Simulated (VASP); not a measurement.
**PbAu2 with PBEsol: from relaxation to properties**

How well does PBEsol reproduce what experiment finds for PbAu2? The cell is relaxed first, and properties follow on it. The steps: full relaxation (PBEsol), density, ELF and potential (PBEsol), band structure (PBEsol), density of states (PBEsol), volume scan with PBEsol, fit for PBEsol and zone-centre phonons (PBEsol). Left out of this account: 1 further run (relaxation: a spoilt try). The start is a cell from a database of measured crystal structures.

Main program and level: VASP 6.6.1; PBEsol; plane waves and PAW (Pb_d, Au).

Experimental background.

For Au2Pb, cubic Laves phase (literature value for cubic Au2Pb, 300 K), “Superconducting density of states and bandstructure at the surface of the candidate topological superconductor Au2Pb” (2022, arxiv:2205.07094) quotes earlier work: lattice constant a (a of the room temperature cubic phase) 7.9141 ± 0.0002 Å [literature value quoted from an earlier work; room-temperature cell, not the …].

Most raw output is cut from this account.

The database entry behind the starting cell is an old determination (1934), so it need not match the best structure at ambient conditions.

## (1) The structure

Before any relaxation, the start is as follows. The structure is cubic, space group Fd-3m (No. 227). The conventional cell has a = 7.927 Å, b = 7.927 Å, c = 7.927 Å, α = 90.00°, β = 90.00°, γ = 90.00°. Nearest to Pb lie 12 Au at 3.29 Å and 4 Pb at 3.43 Å. Nearest to Au lie 6 Au at 2.80 Å and 6 Pb at 3.29 Å. Farther neighbours are not listed.

## (2) Full relaxation (PBEsol)

Properties are meant for the cell that this level of theory prefers, so cell and atoms are relaxed first (ISIF = 3) until forces and stress are small; EDIFFG sets the threshold. PBEsol restores the gradient expansion of exchange and is tuned for the cells of solids.

Contents of INCAR:

```
SYSTEM = PbAu2
PREC = Accurate
ENCUT = 400
EDIFF = 1E-06
NELM = 100
ISMEAR = 1
SIGMA = 0.2
LREAL = .FALSE.
ALGO = Normal
GGA = PS
NBANDS = 44
LASPH = .TRUE.
LORBIT = 11
LWAVE = .FALSE.
LCHARG = .FALSE.
KPAR = 4
IBRION = 2
NSW = 60
ISIF = 3
EDIFFG = -0.01
```

Contents of POSCAR:

```
PbAu2
1.0
    0.0000000000      3.9635000000      3.9635000000
    3.9635000000      0.0000000000      3.9635000000
    3.9635000000      3.9635000000      0.0000000000
Pb Au
2 4
Direct
    0.0000000000      0.0000000000      0.0000000000
    0.2500000000      0.2500000000      0.2500000000
    0.6250000000      0.6250000000      0.6250000000
    0.1250000000      0.6250000000      0.6250000000
    0.6250000000      0.6250000000      0.1250000000
    0.6250000000      0.1250000000      0.6250000000
```

Contents of KPOINTS:

```
Automatic mesh
0
Gamma
4 4 4
0 0 0
```

The projector-augmented-wave data sets are Pb_d and Au (PBE family, release 64).

Run with:

```console
$ mpirun -np 4 vasp_std
```

Elapsed: 34 s, on 4 MPI ranks of Intel Xeon Platinum 8259CL at 2.50GHz (Skylake/Cascade Lake), shared host; peak memory 0.98 GiB.

This mesh shows a gap, but another run on the same cell finds none, so it misses the points where the bands meet. The PAW data sets were made with PBE, which is usual practice but a small mismatch for other functionals. The run keeps the 48 symmetry operations of its start, so it cannot find a distortion of lower symmetry.

Step by step:

```
step  energy less that of the first step (eV)  largest force (eV/Å)  pressure (GPa)  volume (Å³)
   1                                   0.0000                0.0000            0.92       124.53
   2                                   0.0004                0.0000           -0.94       126.69
   3                                  -0.0030                0.0000            0.00       125.57
```

```
conventional cell, symmetrised  before  after  change
                         a (Å)   7.927  7.949  +0.3 %
                         b (Å)   7.927  7.949  +0.3 %
                         c (Å)   7.927  7.949  +0.3 %
              volume (Å³/atom)   20.75  20.93  +0.8 %
```

Final coordinates:

```
Pb Au
1.0
     0.00000    3.97451    3.97451
     3.97451    0.00000    3.97451
     3.97451    3.97451    0.00000
Pb Au
2 4
Direct
  0.00000 0.00000 0.00000
  0.25000 0.25000 0.25000
  0.62500 0.62500 0.62500
  0.12500 0.62500 0.62500
  0.62500 0.62500 0.12500
  0.62500 0.12500 0.62500
```

Numbers from this step:

| Property | Result |
| --- | --- |
| electrons | 72 |
| bands | 44 |
| irreducible k-points | 8 |
| symmetry operations | 48 |
| free energy (TOTEN) | -23.95 eV |
| energy at zero smearing | -23.95 eV |
| Fermi energy | 8.293 eV |
| pressure | -0.001274 GPa |
| SCF cycles over all ionic steps | 27 |

It ends with forces that vanish by symmetry and a pressure of 0.00 GPa. The volume lies +0.8 % from that of the database's start.

## (3) Density, ELF and potential (PBEsol)

The relaxed cell gets a fresh self-consistent run, on a basis set for its own volume, to fix the density and to check the remaining stress.

Edit INCAR of step 2 so:

```diff
@@ -14,7 +14,5 @@
 LWAVE = .FALSE.
-LCHARG = .FALSE.
-KPAR = 4
-IBRION = 2
-NSW = 60
-ISIF = 3
-EDIFFG = -0.01
+LCHARG = .TRUE.
+ISIF = 2
+LELF = .TRUE.
+LVHAR = .TRUE.
```

Edit POSCAR of step 2 so:

```diff
@@ -2,5 +2,5 @@
 1.0
-    0.0000000000      3.9635000000      3.9635000000
-    3.9635000000      0.0000000000      3.9635000000
-    3.9635000000      3.9635000000      0.0000000000
+    0.0000000000      3.9745126902      3.9745126902
+    3.9745126902      0.0000000000      3.9745126902
+    3.9745126902      3.9745126902      0.0000000000
 Pb Au
```

KPOINTS is that of step 2.

Run with:

```console
$ mpirun -np 4 vasp_std
```

The job ended after 14 s (4 MPI ranks; peak memory 0.57 GiB).

This step gave:

| Item | Value |
| --- | --- |
| SCF cycles | 12 |
| pressure | 0.005709 GPa |

Valence electrons inside each PAW sphere by angular momentum. Sphere charges, by row:

```
atom  s (e)  p (e)  d (e)  tot (e)
 Pb1   1.41  0.662  9.825     11.9
 Pb2   1.41  0.662  9.825     11.9
 Au3  0.589  0.338  8.735    9.662
 Au4  0.589  0.338  8.735    9.662
 Au5  0.589  0.338  8.735    9.662
 Au6  0.589  0.338  8.735    9.662
```

ELF in the ac plane of a cell with a along [110], b along [-110] and c along [001] of the cube at fractional y = 0.000, with atoms of Pb and Au within 0.2 Å of it. It is the smooth field of the valence electrons, not physical close to the nuclei.

Ten even steps from '_' (0.03) to '@' (0.47), each cell a mean:
```
======++++++==------==++++============++++++==------==++++======
======--------==++==--------==========--------==++==--------====
======----==##@@@@%%++------==========----==##@@@@%%++------====
====----==##@@##**%%%%++----========----==##@@##**%%%%++----====
====----++@@##----==@@##------======----++@@##----==@@##------==
----::--++@@**==**--@@##==::--------::--++@@**==**--@@##==::----
----::::++@@%%==--**@@**--::--------::::++@@%%==--**@@**--::----
##**==::--**@@@@@@@@%%==::--++####**==::--**@@@@@@@@%%==::--++##
@@@@%%==::--++####**==::--**@@@@@@@@%%==::--++####**==::--**@@@@
==**@@**--::----==--::::==@@@@====**@@**--::----==--::::==@@@@==
%%==@@##==::--------::--++@@**--%%==@@##==::--------::--++@@**--
--==@@##------======----++@@##----==@@##------======----++@@##--
**%%@@++----========----==##@@##**%%@@++----========----==##@@##
@@%%++------==========----==##@@@@%%++------==========----==##@@
++==------============------==++++==------============------==++
----==++++============++++++==------==++++============++++++==--
==++####****++======******##**====++####****++======******##**==
==****::..--**++==++++::::==**++==****::..--**++==++++::::==**++
++**--______++++++**::____..++**++**--______++++++**::____..++**
++**::______++**++**--______++++++**::______++**++**--______++++
==++++::..==**++++**++::..--**++==++++::..==**++++**++::..--**++
====******##**====++####****++======******##**====++####****++==
```
Columns run along a (11.2 Å), rows up along c (7.9 Å), edges of the conventional cell, whose origin can differ from the input's. Atoms in or near the plane, at fractional coordinates: Pb at (0.00, 0.50), Pb at (0.50, 0.50), Pb at (0.25, 0.75), Pb at (0.75, 0.75), Au at (0.13, 0.13), Au at (0.63, 0.13), Au at (0.38, 0.13), Au at (0.88, 0.13).

Valence density in the ac plane of a cell with a along [110], b along [-110] and c along [001] of the cube at fractional y = 0.000, with atoms of Pb and Au within 0.2 Å of it. It is the smooth field of the valence electrons, not physical close to the nuclei.

Values in e/Å³, 12 rows by 16 columns, each cell a mean:
```
0.2 0.2 0.2 0.2 0.2 0.2 0.2 0.2 0.2 0.2 0.2 0.2 0.2 0.2 0.2 0.2
0.3 0.2 0.2 0.8 1.0 0.3 0.1 0.3 0.3 0.2 0.2 0.8 1.0 0.3 0.1 0.3
0.2 0.1 0.5 4.1 5.2 0.9 0.1 0.2 0.2 0.1 0.5 4.1 5.2 0.9 0.1 0.2
0.1 0.1 0.4 3.2 4.1 0.7 0.1 0.1 0.1 0.1 0.4 3.2 4.1 0.7 0.1 0.1
1.0 0.3 0.1 0.5 0.6 0.2 0.2 0.8 1.0 0.3 0.1 0.5 0.6 0.2 0.2 0.8
5.2 0.9 0.1 0.1 0.1 0.1 0.5 4.1 5.2 0.9 0.1 0.1 0.1 0.1 0.5 4.1
4.1 0.7 0.1 0.2 0.2 0.1 0.4 3.2 4.1 0.7 0.1 0.2 0.2 0.1 0.4 3.2
0.6 0.2 0.1 0.3 0.3 0.2 0.2 0.5 0.6 0.2 0.1 0.3 0.3 0.2 0.2 0.5
0.2 0.3 0.3 0.3 0.2 0.3 0.3 0.2 0.2 0.3 0.3 0.3 0.2 0.3 0.3 0.2
0.4 1.7 2.1 0.6 0.4 1.7 2.1 0.6 0.4 1.7 2.1 0.6 0.4 1.7 2.1 0.6
0.6 2.9 3.5 0.9 0.6 2.9 3.5 0.9 0.6 2.9 3.5 0.9 0.6 2.9 3.5 0.9
0.3 1.2 1.5 0.4 0.3 1.2 1.4 0.4 0.3 1.2 1.5 0.4 0.3 1.2 1.4 0.4
```
Columns run along a (11.2 Å), rows up along c (7.9 Å), edges of the conventional cell, whose origin can differ from the input's. Atoms in or near the plane, at fractional coordinates: Pb at (0.00, 0.50), Pb at (0.50, 0.50), Pb at (0.25, 0.75), Pb at (0.75, 0.75), Au at (0.13, 0.13), Au at (0.63, 0.13), Au at (0.38, 0.13), Au at (0.88, 0.13).

Electrostatic potential energy in the ac plane of a cell with a along [110], b along [-110] and c along [001] of the cube at fractional y = 0.000, with atoms of Pb and Au within 0.2 Å of it. With pseudopotentials it is smooth inside the atoms' cores, unlike the true potential.

Values in eV, 12 rows by 16 columns, each cell a mean:
```
  1   1   1   1   1   1   1   1   1   1   1   1   1   1   1   1
  0   2   0 -20 -25  -3   2   1   0   2   0 -20 -25  -3   2   1
  2   2 -10 -67 -75 -21   2   2   2   2 -10 -67 -75 -21   2   2
  1   2  -8 -59 -68 -17   1   1   1   2  -8 -59 -68 -17   1   1
-25  -4   0 -10 -12  -1  -1 -20 -25  -4   0 -10 -12  -1  -1 -20
-75 -21   1   2   2   2 -10 -67 -75 -21   1   2   2   2 -10 -67
-68 -17   2   2   2   2  -8 -59 -68 -17   2   2   2   2  -8 -59
-12  -1   3   1   0   2   1  -9 -12  -1   3   1   0   2   1  -9
  2  -1  -2   1   1  -1  -2   1   2  -1  -2   1   1  -1  -2   1
 -3 -36 -43  -8  -3 -36 -43  -8  -3 -36 -43  -8  -3 -36 -43  -8
 -8 -56 -62 -18  -8 -56 -63 -18  -8 -56 -62 -18  -8 -56 -63 -18
 -1 -25 -30  -4  -1 -25 -30  -4  -1 -25 -30  -4  -1 -25 -30  -4
```
Columns run along a (11.2 Å; values clipped at the 3rd and 97th percentile), rows up along c (7.9 Å), edges of the conventional cell, whose origin can differ from the input's. Atoms in or near the plane, at fractional coordinates: Pb at (0.00, 0.50), Pb at (0.50, 0.50), Pb at (0.25, 0.75), Pb at (0.75, 0.75), Au at (0.13, 0.13), Au at (0.63, 0.13), Au at (0.38, 0.13), Au at (0.88, 0.13).

In this run the pressure is 0.01 GPa, small enough to go on.

## (4) Band structure (PBEsol)

Levels along the symmetry lines show where the bands peak and cross; KPOINTS_OPT computes them in the converged potential.

Contents of INCAR:

```
SYSTEM = PbAu2
PREC = Accurate
ENCUT = 400
EDIFF = 1E-06
NELM = 100
ISMEAR = 1
SIGMA = 0.2
LREAL = .FALSE.
ALGO = Normal
GGA = PS
NBANDS = 54
LASPH = .TRUE.
LORBIT = 11
LWAVE = .FALSE.
LCHARG = .FALSE.
KPAR = 4
```

POSCAR is that of step 3.

KPOINTS is that of step 3.

Contents of KPOINTS_OPT:

```
Line mode
16
Line-mode
Reciprocal
  0.00000000   0.00000000   0.00000000 GAMMA
  0.50000000   0.00000000   0.50000000 X

  0.50000000   0.00000000   0.50000000 X
  0.50000000   0.25000000   0.75000000 W

  0.50000000   0.25000000   0.75000000 W
  0.37500000   0.37500000   0.75000000 K

  0.37500000   0.37500000   0.75000000 K
  0.00000000   0.00000000   0.00000000 GAMMA

  0.00000000   0.00000000   0.00000000 GAMMA
  0.50000000   0.50000000   0.50000000 L

  0.50000000   0.50000000   0.50000000 L
  0.62500000   0.25000000   0.62500000 U

  0.62500000   0.25000000   0.62500000 U
  0.50000000   0.25000000   0.75000000 W

  0.50000000   0.25000000   0.75000000 W
  0.50000000   0.50000000   0.50000000 L

  0.50000000   0.50000000   0.50000000 L
  0.37500000   0.37500000   0.75000000 K

  0.62500000   0.25000000   0.62500000 U
  0.50000000   0.00000000   0.50000000 X
```

Run with:

```console
$ mpirun -np 4 vasp_std
```

The job ended after 2.4 min (4 MPI ranks; peak memory 1.1 GiB).

The k-mesh is coarse for a metal. Spin-orbit coupling is off here; with elements this heavy it splits and shifts levels by tenths of an eV or more.

Numbers from this step:

- SCF cycles: 13
- bands: 54
- pressure: 0.006609 GPa
- metallic: yes

The electronic bands at the labelled points (eV, zero at the Fermi level; # counts the bands kept):

```
          point    #23    #24    #25    #26   #27   #28   #29   #30
              Γ  -1.36  -0.88  -0.88  -0.88  0.47  1.47  1.47  1.47
0.47 of the way  -2.12  -1.93  -0.76  -0.76  0.48  1.99  3.08  3.08
              X  -2.84  -2.84  -0.77  -0.77  2.89  2.89  4.20  4.20
0.47 of the way  -2.71  -2.71  -0.63  -0.63  1.97  1.97  4.42  4.42
              W  -2.44  -2.44  -0.12  -0.12  0.74  0.74  4.55  4.55
0.47 of the way  -2.62  -2.41  -0.53  -0.11  1.01  1.28  3.98  4.30
              K  -2.62  -2.53  -0.74  -0.15  1.50  1.77  3.42  3.71
0.47 of the way  -1.87  -1.80  -0.48  -0.30  0.06  1.12  2.66  3.22
              Γ  -1.36  -0.88  -0.88  -0.88  0.47  1.47  1.47  1.47
0.47 of the way  -1.36  -1.20  -0.54  -0.54  0.36  1.22  1.22  3.00
              L  -1.96  -1.36  -0.89  -0.89  1.44  1.44  1.81  3.89
0.47 of the way  -2.27  -1.88  -0.75  -0.48  1.08  2.01  2.55  3.09
              U  -2.62  -2.53  -0.74  -0.15  1.50  1.77  3.42  3.71
0.47 of the way  -2.62  -2.43  -0.58  -0.12  1.10  1.37  3.88  4.19
              W  -2.44  -2.44  -0.12  -0.12  0.74  0.74  4.55  4.55
0.47 of the way  -2.48  -1.95  -0.53  -0.45  0.82  2.08  2.70  3.33
              L  -1.96  -1.36  -0.89  -0.89  1.44  1.44  1.81  3.89
0.53 of the way  -2.34  -1.98  -0.74  -0.35  0.99  2.17  2.49  3.23
              K  -2.62  -2.53  -0.74  -0.15  1.50  1.77  3.42  3.71
      jump to U  -2.62  -2.53  -0.74  -0.15  1.50  1.77  3.42  3.71
0.53 of the way  -2.79  -2.75  -0.77  -0.65  2.36  2.48  3.95  4.59
              X  -2.84  -2.84  -0.77  -0.77  2.89  2.89  4.20  4.20
```

Of the projections kept (Pb, Au), the largest for each band there; the rest of the weight can lie on other orbitals:

```
point      #23      #24      #25      #26      #27      #28      #29      #30
    Γ  Au 1.00  Au 0.51  Au 0.51  Au 0.51  Au 0.95  Au 0.51  Au 0.51  Au 0.51
    X  Au 1.00  Au 1.00  Au 0.86  Au 0.86  Pb 0.57  Pb 0.57  Au 0.73  Au 0.73
    W  Au 1.00  Au 1.00  Au 0.69  Au 0.69  Au 0.61  Au 0.61  Au 0.55  Au 0.55
    K  Au 0.94  Au 1.00  Au 0.84  Au 0.71  Pb 0.53  Au 0.55  Au 0.80  Pb 0.52
    Γ  Au 1.00  Au 0.51  Au 0.51  Au 0.51  Au 0.95  Au 0.51  Au 0.51  Au 0.51
    L  Au 0.85  Au 1.00  Au 0.63  Au 0.63  Au 0.85  Au 0.85  Pb 0.50  Pb 0.61
```

There is no gap at this level.

## (5) Density of states (PBEsol)

A density of states needs more k-points than a total energy; ISMEAR = -5 takes tetrahedra, and LORBIT projects the states on the PAW spheres. The mesh is finer than in the run before.

Edit INCAR of step 4 so:

```diff
@@ -5,3 +5,3 @@
 NELM = 100
-ISMEAR = 1
+ISMEAR = -5
 SIGMA = 0.2
@@ -16 +16,2 @@
 KPAR = 4
+NEDOS = 2001
```

POSCAR is that of step 4.

Contents of KPOINTS:

```
Automatic mesh
0
Gamma
6 6 6
0 0 0
```

Run with:

```console
$ mpirun -np 4 vasp_std
```

The job ended after 27 s (4 MPI ranks; peak memory 1 GiB; 99 s of CPU time).

With tetrahedra the forces and stress of a metal are not exact derivatives of the energy.

Numbers from this step:

```yaml
scf_cycles: 12
irreducible_k_points: 16
free_energy_toten: -24.04 eV
fermi_energy: 8.344 eV
pressure: 0.06465 GPa
dos_at_the_fermi_level: 0.2157 states/eV/cell
```

The density of states has structure finer than the step of the table below, so its rows give means over 0.5 eV, whole bins alone (the curve runs from -12.0 to 3.91 eV). Peaks (eV: height): total -5.22: 19.4, -3.42: 14.8, -2.99: 27.0, -2.77: 17.9; Au d -5.22: 14.3, -3.42: 12.3, -2.99: 23.7, -2.77: 15.5; Pb p -5.07: 0.579, -0.69: 1.61, 0.67: 0.408, 3.40: 0.828; Au p -5.22: 0.328, -4.50: 0.396, -0.69: 0.818, 0.75: 0.310; Au s -7.23: 1.42, -6.01: 1.13, -3.06: 0.554, 3.40: 0.763.

States under -12.0 eV and over 3.9 eV are left out. Table of density of states by energy, zero at the Fermi level; means over each step; values in states/eV/cell:

```
energy (eV)  total     Au d     Pb p     Au p    Au s    Pb s
      -11.5      0        0        0        0       0       0
      -11.0  0.118        0   2.9e-4   5.3e-4  0.0190  0.0482
      -10.5  0.592  0.00183  0.00331  0.00646  0.0809   0.253
      -10.0   1.10  0.00907  0.00893   0.0210   0.105   0.509
       -9.5   1.75   0.0329   0.0170   0.0429   0.100   0.876
       -9.0  0.622   0.0261  0.00754   0.0150  0.0214   0.322
       -8.5   2.27    0.190   0.0401   0.0393   0.104    1.12
       -8.0   1.03    0.139   0.0182   0.0136  0.0395   0.494
       -7.5   1.39    0.565   0.0113   0.0230   0.220   0.236
       -7.0   2.84     1.01   0.0458   0.0913   0.693   0.229
       -6.5  0.495    0.183  0.00976   0.0222   0.124  0.0172
       -6.0   4.71     2.95   0.0638    0.108   0.594  0.0147
       -5.5   8.25     6.04    0.188    0.117   0.369  0.0168
       -5.0   12.7     9.21    0.418    0.250   0.334  0.0494
       -4.5   9.04     6.64    0.214    0.286   0.199   0.127
       -4.0   9.08     7.01    0.133    0.224   0.210   0.124
       -3.5   12.0     9.85    0.103    0.164   0.192   0.317
       -3.0   16.0     13.7   0.0717    0.184   0.352   0.287
       -2.5   6.72     5.53   0.0267    0.152   0.250   0.183
       -2.0   3.69     2.74   0.0411    0.184   0.214  0.0657
       -1.5   1.14    0.814   0.0169   0.0812  0.0641  0.0151
       -1.0   1.65    0.725    0.225    0.136  0.0554  0.0292
       -0.5   6.24     2.34    0.937    0.471   0.323   0.246
        0.0  0.762    0.169    0.114   0.0948  0.0723  0.0473
        0.5   1.98    0.319    0.346    0.263   0.179   0.127
        1.0   1.79    0.286    0.317    0.233   0.150   0.102
        1.5   1.50    0.310    0.264    0.171   0.129  0.0328
        2.0   2.16    0.409    0.375    0.248   0.220  0.0501
        2.5   1.92    0.333    0.353    0.197   0.236  0.0390
        3.0   2.55    0.423    0.442    0.238   0.400  0.0266
        3.5   3.24    0.487    0.673    0.217   0.590  0.0190
```

The finer mesh and the other smearing move the Fermi level by +0.05 eV from the 4×4×4 run, one measure of the sampling error in the zero of the bands above. Of the states within 0.3 eV of the Fermi level, the largest shares in the PAW spheres are Au d 23 %, Pb p 15 % and Au p 12 %. The rest lies in smaller channels or between the spheres.

## (6) Volume scan with PBEsol, volume scale 0.94

An equation of state needs energies on both sides of the minimum, all on one mesh and cutoff.

Contents of INCAR:

```
SYSTEM = PbAu2
PREC = Accurate
ENCUT = 400
EDIFF = 1E-06
NELM = 100
ISMEAR = 1
SIGMA = 0.2
LREAL = .FALSE.
ALGO = Normal
GGA = PS
NBANDS = 44
LASPH = .TRUE.
LORBIT = 11
LWAVE = .FALSE.
LCHARG = .FALSE.
KPAR = 4
ISIF = 2
```

Edit POSCAR of step 5 so:

```diff
@@ -2,5 +2,5 @@
 1.0
-    0.0000000000      3.9745126902      3.9745126902
-    3.9745126902      0.0000000000      3.9745126902
-    3.9745126902      3.9745126902      0.0000000000
+    0.0000000000      3.8933774202      3.8933774202
+    3.8933774202      0.0000000000      3.8933774202
+    3.8933774202      3.8933774202      0.0000000000
 Pb Au
```

Contents of KPOINTS:

```
Automatic mesh
0
Gamma
4 4 4
0 0 0
```

Run with:

```console
$ mpirun -np 4 vasp_std
```

Wall time 12 s (4 MPI ranks); peak memory 0.82 GiB.

The gap is read on the k-mesh alone, so it is an upper bound where the band edges lie off the mesh. The gap is under twice the smearing width, so the edge states are partly filled and the run can't tell a small gap from a semimetal. The scan keeps the cell's shape and the fractional positions fixed. Methfessel-Paxton smearing is not meant for a cell with a gap.

Numbers from this step:

```yaml
bands: 44
irreducible_k_points: 8
free_energy_toten: -23.77 eV
energy_at_zero_smearing: -23.77 eV
fermi_energy: 9.315 eV
pressure: 8.029 GPa
metallic: no
valence_top_at_k: -0.25, 0.5, 0.25
conduction_bottom_at_k: -0.25, 0.25, 0
least_direct_gap_at_k: -0.25, 0.25, 0
gap_on_the_k_mesh: 0.2945 eV
least_direct_gap_on_the_k_mesh: 0.5103 eV
```

The pressure here is 8.03 GPa.

## (7) Volume scan with PBEsol, volume scale 0.96

INCAR is that of step 6.

Edit POSCAR of step 6 so:

```diff
@@ -2,5 +2,5 @@
 1.0
-    0.0000000000      3.8933774202      3.8933774202
-    3.8933774202      0.0000000000      3.8933774202
-    3.8933774202      3.8933774202      0.0000000000
+    0.0000000000      3.9207964745      3.9207964745
+    3.9207964745      0.0000000000      3.9207964745
+    3.9207964745      3.9207964745      0.0000000000
 Pb Au
```

KPOINTS is that of step 6.

Run with:

```console
$ mpirun -np 4 vasp_std
```

Wall time 11 s (4 MPI ranks); peak memory 0.82 GiB.

This step gave:

| Quantity | Value |
| --- | --- |
| free energy (TOTEN) | -23.87 eV |
| energy at zero smearing | -23.88 eV |
| Fermi energy | 8.950 eV |
| pressure | 4.968 GPa |
| gap on the k-mesh | 0.2887 eV |
| least direct gap on the k-mesh | 0.4469 eV |

The pressure falls from 8.03 to 4.97 GPa.

The run ends at a pressure of 4.97 GPa.

[end of part 1 of 2]

[Lines on the potential files, build, host, timing and source positions are cut from VASP's logs without a mark.]

[Logs are printed without paths, hosts, clocks, repeated set-up lines and the standing remarks that a program may print on its own settings, such as how far it seeks lower states.]

[Hosts, paths, dates, database ids (printed as entryN), source tags and the programs' standing remarks are cut or masked in the printed files.]

[A measured line is paired with the nearest computed mode of its activity, which favours agreement.]

[In band tables of VASP the shares of atoms and orbitals are scaled to a sum of 1 inside the atoms' spheres.]
